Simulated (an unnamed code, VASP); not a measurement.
## Mg3Sb2 in two plane-wave programs

One calculation is typed for both programs; each brings its own data sets. How far apart do they land? The structure shown comes from an earlier run, which isn't shown and may have moved the atoms alone.

Main program and level: unnamed code; plane waves, with VASP 6.6.1 beside it; LDA.

### Step 1. The starting structure

The structure is trigonal, space group P-3m1 (No. 164). Conventional cell: a = 4.499 Å, b = 4.499 Å, c = 7.115 Å, α = 90.00°, β = 90.00°, γ = 120.00°. Mg has 4 Sb at 2.79 to 2.90 Å nearest. Nearest to Mg lie 6 Sb at 3.05 Å. Nearest to Sb lie 7 Mg at 2.79 to 3.05 Å. Farther neighbours are not listed.

### Step 2. The unnamed code: elastic constants, LDA

The unnamed code runs on its PAW soft_1 files.

Elastic constants are differences of stresses under small strains, so they test the stress and the mesh.

Contents of input.yaml:

```yaml
crystal:
  lattice:
    - [4.4987908378, 0.0, 0.0]
    - [-2.2493954189, 3.8960671518, 0.0]
    - [0.0, 0.0, 7.1151208532]
  atoms:
    - { symbol: Mg, position: [0.3333333333, 0.6666666667, 0.6322895138] }
    - { symbol: Mg, position: [0.6666666667, 0.3333333333, 0.3677104862] }
    - { symbol: Mg, position: [0.0, 0.0, 0.0] }
    - { symbol: Sb, position: [0.3333333333, 0.6666666667, 0.2245941655] }
    - { symbol: Sb, position: [0.6666666667, 0.3333333333, 0.7754058345] }
kpoints:
  mp_grid: { grid: [9, 9, 6] }
hamiltonian:
  xc: lda
  pseudopotentials: { kind: paw, paw: { folder: soft_1 }, xc_functional: pbe }
scf:
  occupations: { method: gaussian, width: 0.01 }
output:
  forces: true
  stress: true
  eigenvalues: true
elastic:
  mode: relaxed_ion
  stencil: two_point
```

Command:

```console
$ dft run input.yaml --threads 4 --pin off --max-ram 8192MiB --backend cpu --events-out ev --progress --plain --runs-dir out
```

Numbers of over 12 decimals in the logs are rounded to 6 here.

Output:

```text
Engine: dft, x86_64-unknown-linux-gnu
Pseudopotentials: kind: paw
Pseudopotential: Mg, paw, valence charge 10, recommended cutoff 420 eV (normal), soft_1/Mg.paw
Pseudopotential: Sb, paw, valence charge 15, recommended cutoff 420 eV (normal), soft_1/Sb.paw
Functional definition: SPW92
  exchange = slater_x
  correlation = pw_c
Crystal: 5 atoms, lattice volume = 124.711 Å³
Basis set: ecut = 420 eV, 2429 PW (Γ)
Bands: 36, of which v1, the nominal top of the filled ones, is band 30 counted from 1 (29 counted from 0)
Symmetry: 12 space group operations
Space group: P-3m1 (ITA 164), of the structure as read, at distance tolerance 5.0e-5 Å
k-points: 62 of 486
Non-local potential: Mg, projectors of the file, l = 0: 3, l = 1: 2, l = 2: 1
Non-local potential: Sb, projectors of the file, l = 0: 2, l = 1: 2, l = 2: 2, l = 3: 1
PAW form: soft (Blöchl's): semilocal exchange-correlation on the pseudo side does not see the compensation charge
PAW frozen core: Mg, regenerated for the run's functional, and the local potential with it (the file was generated under x = pbe(κ = 0.804, μ = 0.219515), c = pbe(β = 0.066725))
PAW frozen core: Sb, regenerated for the run's functional, and the local potential with it (the file was generated under x = pbe(κ = 0.804, μ = 0.219515), c = pbe(β = 0.066725))
PAW one-centre angular grid: Mg, 110 points (default); XC on 64 Gauss nodes
PAW one-centre angular grid: Sb, 590 points (default); XC on 64 Gauss nodes
Initial density: superposition of atomic densities (chi_scale 0.1, normalization cell, long waves kept (reshape's long-wave potential 0.06 eV rms))
Initial wavefunctions: pseudopotential atomic-orbital guess
Functional: x = slater, c = lda
SCF iter   1: F=—  HF=-18378.846252 eV  |F-HF|=—  |Δ(HF+E_count)|=         —  Δρ=2.78e-2  dr2=1.22e0  ethr=3.10e-3  ⟨swp⟩=8.3  Hψ=10808  notcnv=0  defer=1
preconditioner: auto → Resta (q_TF=auto, 2.415 Å⁻¹)  ε∞=4.3  [insulator: Δε(μ)=0.127 eV  Ē_g=7.367 eV  σ=0.010 eV  W_gap=1.00  n_scr=34 (ndim 8)  ℏωp=13.3 eV  f_vac=0.002  D(μ)=0.00/eV (n_scr^D=0)  ε∞_Penn≈4.3]
SCF iter   2: F=—  HF=-18378.611810 eV  |F-HF|=—  |Δ(HF+E_count)|=   2.34e-1  Δρ=1.42e-2  dr2=2.34e-1  ethr=2.03e-3  ⟨swp⟩=3.9  Hψ=4220  notcnv=0  defer=93
SCF iter   3: F=—  HF=-18378.607427 eV  |F-HF|=—  |Δ(HF+E_count)|=   4.38e-3  Δρ=4.33e-3  dr2=2.63e-2  ethr=3.90e-4  ⟨swp⟩=2.8  Hψ=3263  notcnv=0  defer=93
SCF iter   4: F=—  HF=-18378.606704 eV  |F-HF|=—  |Δ(HF+E_count)|=   7.23e-4  Δρ=5.79e-4  dr2=5.95e-4  ethr=4.38e-5  ⟨swp⟩=2.2  Hψ=2904  notcnv=0  defer=93
SCF iter   5: F=—  HF=-18378.606843 eV  |F-HF|=—  |Δ(HF+E_count)|=   1.39e-4  Δρ=1.34e-4  dr2=3.88e-5  ethr=9.92e-7  ⟨swp⟩=2.3  Hψ=3526  notcnv=0  defer=93
SCF iter   6: F=—  HF=-18378.606847 eV  |F-HF|=—  |Δ(HF+E_count)|=   4.01e-6  Δρ=4.34e-5  dr2=3.08e-6  ethr=6.47e-8  ⟨swp⟩=2.0  Hψ=3844  notcnv=0  defer=93
SCF iter   7: F=—  HF=-18378.606847 eV  |F-HF|=—  |Δ(HF+E_count)|=   4.33e-7  Δρ=1.00e-5  dr2=1.18e-7  ethr=5.13e-9  ⟨swp⟩=2.0  Hψ=4077  notcnv=0  defer=93
SCF iter   8: F=—  HF=-18378.606847 eV  |F-HF|=—  |Δ(HF+E_count)|=   3.06e-8  Δρ=1.67e-6  dr2=3.85e-9  ethr=1.97e-10  ⟨swp⟩=2.0  Hψ=3995  notcnv=0  defer=93
SCF iter   9: F=—  HF=-18378.606847 eV  |F-HF|=—  |Δ(HF+E_count)|=  1.27e-10  Δρ=5.78e-7  dr2=2.74e-10  ethr=6.42e-12  ⟨swp⟩=2.0  Hψ=3999  notcnv=0  defer=93
SCF iter  10: F=—  HF=-18378.606847 eV  |F-HF|=—  |Δ(HF+E_count)|=  8.73e-11  Δρ=1.38e-7  dr2=2.18e-11  ethr=4.56e-13 (applied; sched 1.00e-12)  ⟨swp⟩=2.0  Hψ=3999  notcnv=0  defer=93
SCF iter  11: F=—  HF=-18378.606847 eV  |F-HF|=—  |Δ(HF+E_count)|=    0.00e0  Δρ=3.60e-8  dr2=1.52e-12  ethr=3.63e-14 (applied; sched 1.00e-12)  ⟨swp⟩=2.0  Hψ=3932  notcnv=0  defer=93
SCF iter  12: F=-18378.606847 eV  HF=-18378.606847 eV  |F-HF|=3.64e-12  |Δ(HF+E_count)|=  3.64e-12  Δρ=6.93e-9  dr2=7.26e-14  ethr=1.00e-12  ⟨swp⟩=9.8  Hψ=11686  notcnv=0
SCF 1 converged in 12 iterations: F = -18378.606847 eV  dr2 = 7.26e-14
  greatest PAW one-centre occupation: 1.000 electrons in one spin orbital (limit 2), on the Mg atom at site 1 (counted from 0), in its partial waves of l = 1
relax step   1: F+E_penalty+E_count = -18378.60684744 eV  Δ(F+E_penalty+E_count) = +0.000e0 eV  max|allowed force component| = 6.945e-4 eV/Å  Δτ_max = 0.0000 Å  (12 SCF iters, accepted)
[...]
relax step   2: F+E_penalty+E_count = -18378.60681929 eV  Δ(F+E_penalty+E_count) = -1.344e-5 eV  max|allowed force component| = 6.602e-5 eV/Å  Δτ_max = 0.0017 Å  (8 SCF iters, accepted)
[...]
relax step   3: F+E_penalty+E_count = -18378.60681930 eV  Δ(F+E_penalty+E_count) = -1.568e-9 eV  max|allowed force component| = 7.308e-6 eV/Å  Δτ_max = 0.0000 Å  (5 SCF iters, accepted)
iter 1 solved again at ethr=1.00e-12 eV; its pass at ethr=3.10e-3 eV (dr2=1.22e-14 eV) is discarded
SCF iter   1: F=—  HF=-18378.606819 eV  |F-HF|=—  |Δ(HF+E_count)|=         —  Δρ=2.38e-9  dr2=1.16e-14  ethr=1.00e-12  ⟨swp⟩=2.7  Hψ=21616  notcnv=0
SCF iter   2: F=-18378.606819 eV  HF=-18378.606819 eV  |F-HF|=7.28e-12  |Δ(HF+E_count)|=  7.28e-12  Δρ=1.38e-9  dr2=4.24e-15  ethr=1.00e-12  ⟨swp⟩=5.0  Hψ=19946  notcnv=0
SCF 29 converged in 2 iterations: F = -18378.606819 eV  dr2 = 4.24e-15
SCF converged after 9 iterations
Free energy (F): -18378.606848 eV
Harris-Foulkes:  -18378.606848 eV  (|F-HF|=3.64e-12)
Internal energy: -18378.606848 eV  (E = F + TS)
E sigma→0 (E₀):  -18378.606848 eV
Fermi energy:    7.791794 eV
--- Per-component energies (eV) ---
  E_band       = -1402.199541
  E_kinetic    = 544.558220
  E_local      = -8436.458068  (includes V_loc(G=0)·N_el)
  E_nonlocal   = 1378.978427
  E_hartree    = 3131.201458
  E_xc         = -276.492348
  E_vxc        = -285.882254  (∫ρ·V_xc dr)
  E_paw        = -9637.490079  (= ΣΔE_a)
  E_vpaw       = -865.798634  (= ΣTr[D̂ρ^β])
  E_aug_tail   = -0.000160  (compensation charges beyond the density's cutoff)
  E_ewald      = -5084.473359
  E_core_change = 1.569060  (= ΣΔE_core)
  E_smearing   = -0.000000  (= −TS)
  E_closure    = 0.000000  (closes the sum)
  Σ components = -18378.606848   (vs F -18378.606848, Δ=0.00e0)
--- Forces (eV/Å), atoms counted from 1 ---
  atom   1  Mg     0.00000000    -0.00000000    -0.00001700
  atom   2  Mg     0.00000000     0.00000000     0.00001700
  atom   3  Mg     0.00000000    -0.00000000     0.00000000
  atom   4  Sb     0.00000000     0.00000000     0.00000689
  atom   5  Sb     0.00000000    -0.00000000    -0.00000689
  max |Σ_I F_I| component: 1.85e-17 eV/Å
--- Stress (GPa, compression-positive) ---
        0.003831       0.000000      -0.000000
        0.000000       0.003831       0.000000
       -0.000000       0.000000       0.003605
  P = ⅓ Tr σ = 0.0038 GPa (0.038 kbar)
--- Band table (eV; the first three rows and the last of 62) ---
  k-point 0: bands = [... 26 lower, 6.5753, 7.3104, 7.3104, 7.7347, 8.9321, 8.9711, 10.8144, 10.8144, ... 2 higher]
  k-point 1: bands = [... 26 lower, 6.6209, 6.9389, 7.2599, 7.2599, 9.0450, 9.4866, 10.6743, 10.6743, ... 2 higher]
  k-point 2: bands = [... 26 lower, 6.7487, 6.7487, 7.1204, 7.1204, 9.2650, 9.8096, 10.5083, 10.5083, ... 2 higher]
  k-point 61: bands = [... 26 lower, 3.5390, 4.2476, 6.6991, 6.6991, 9.5091, 9.5091, 10.2310, 10.3604, ... 2 higher]
--- Elastic constants: 3 strain directions × 2 members + reference (group order 12) ---
  dense FFT box of the reference and of every strained cell: 32×32×48
  strains applied: 11, 33, 23; error gains: componentwise 1.00 (the most a stress slope's error grows in a printed constant), spectral 1.41 (1 for all six strains in a standard setting)
  reference relaxed by the batch: 3 steps; max|allowed force component| 6.95e-4 eV/Å at the deck's positions, 1.70e-5 at the last accepted step, 1.70e-5 by the solve of record
  largest displacement 1.2e-4 Å; the constants are those of the deck's cell at these positions:
  atoms:
    - { symbol: Mg, position: [0.333333, 0.666667, 0.632277] }
    - { symbol: Mg, position: [0.666667, 0.333333, 0.367723] }
    - { symbol: Mg, position: [0, 0, 0] }
    - { symbol: Sb, position: [0.333333, 0.666667, 0.224578] }
    - { symbol: Sb, position: [0.666667, 0.333333, 0.775422] }
  C = ∂σ_k/∂η_j (tension-positive GPa; Voigt order 11 22 33 23 13 12):
        81.263     41.602     24.424      5.272     -0.000      0.000
        41.602     81.263     24.424     -5.272     -0.000      0.000
        24.419     24.419     87.127      0.000     -0.000      0.000
         5.269     -5.269      0.000     18.207     -0.000     -0.000
        -0.000      0.000      0.000     -0.000     18.207      5.269
         0.000     -0.000     -0.000     -0.000      5.272     19.830
  reference stress σ⁰ (GPa):     -0.004     -0.004     -0.004     -0.000      0.000     -0.000
  C* (energy form; C + prestress term) asymmetry max|C*_kj − C*_jk| = 4.057e-3 GPa — a small one proves nothing (zero by symmetry where the batch's group is 432, −43m or m−3m); a large one is finite-difference/SCF noise where every solve meets its electron count
  moduli (Voigt/Reuss/Hill, GPa): K = 47.84/47.70/47.77   G = 21.86/19.35/20.60   E = 54.04   ν = 0.311
  mechanically stable: yes (min eigenvalue of sym C = 13.69 GPa)
  strain η (Voigt 11):  stress-route row diagonal C_11 = 81.26 GPa, energy-path curvature d²(F+E_count+ΔE)/dδ²/Ω₀ = 81.31 GPa
         δ    σ_11 (GPa)             F (eV)   n_scf  n_hpsi   n_pw
    -2.000e-3      -0.1673      -18378.6067147       2   44111   2464   relax 4 steps, max|allowed force component| 1.64e-5 eV/Å
     2.000e-3       0.1577      -18378.6067284       2   44028   2469   relax 3 steps, max|allowed force component| 2.36e-5 eV/Å
  strain η (Voigt 33):  stress-route row diagonal C_33 = 87.13 GPa, energy-path curvature d²(F+E_count+ΔE)/dδ²/Ω₀ = 87.20 GPa
         δ    σ_33 (GPa)             F (eV)   n_scf  n_hpsi   n_pw
    -2.000e-3      -0.1787      -18378.6067053       2   19496   2461   relax 3 steps, max|allowed force component| 2.60e-5 eV/Å
     2.000e-3       0.1698      -18378.6067176       2   19491   2472   relax 3 steps, max|allowed force component| 5.59e-7 eV/Å
  strain η (Voigt 23):  stress-route row diagonal C_44 = 18.21 GPa, energy-path curvature d²(F+E_count+ΔE)/dδ²/Ω₀ = 18.27 GPa
         δ    σ_23 (GPa)             F (eV)   n_scf  n_hpsi   n_pw
    -2.000e-3      -0.0363      -18378.6068194       2   44086   2464   relax 3 steps, max|allowed force component| 1.37e-5 eV/Å
     2.000e-3       0.0365      -18378.6068193       2   44086   2464   relax 3 steps, max|allowed force component| 7.31e-6 eV/Å
```

It took 5.1 min on 4 threads of Intel Xeon at 2.50GHz (Skylake/Cascade Lake), shared host; peak memory 0.82 GiB.

In the SCF lines HF is the Harris–Foulkes energy and dr2 the Hartree energy of the density residual, in eV; the loop may stop once dr2 is under the threshold and the program's other checks hold. Hψ counts applications of the Hamiltonian.

[end of part 1 of 2]

[Lines on the potential files, build, host, timing and source positions are cut from VASP's logs without a mark.]

[Logs are printed without paths, hosts, clocks, repeated set-up lines and the standing remarks that a program may print on its own settings, such as how far it seeks lower states.]

[Hosts, paths, dates, database ids (printed as entryN), source tags and the programs' standing remarks are cut or masked in the printed files.]

[VASP runs that did not converge can be left out without a line of their own.]
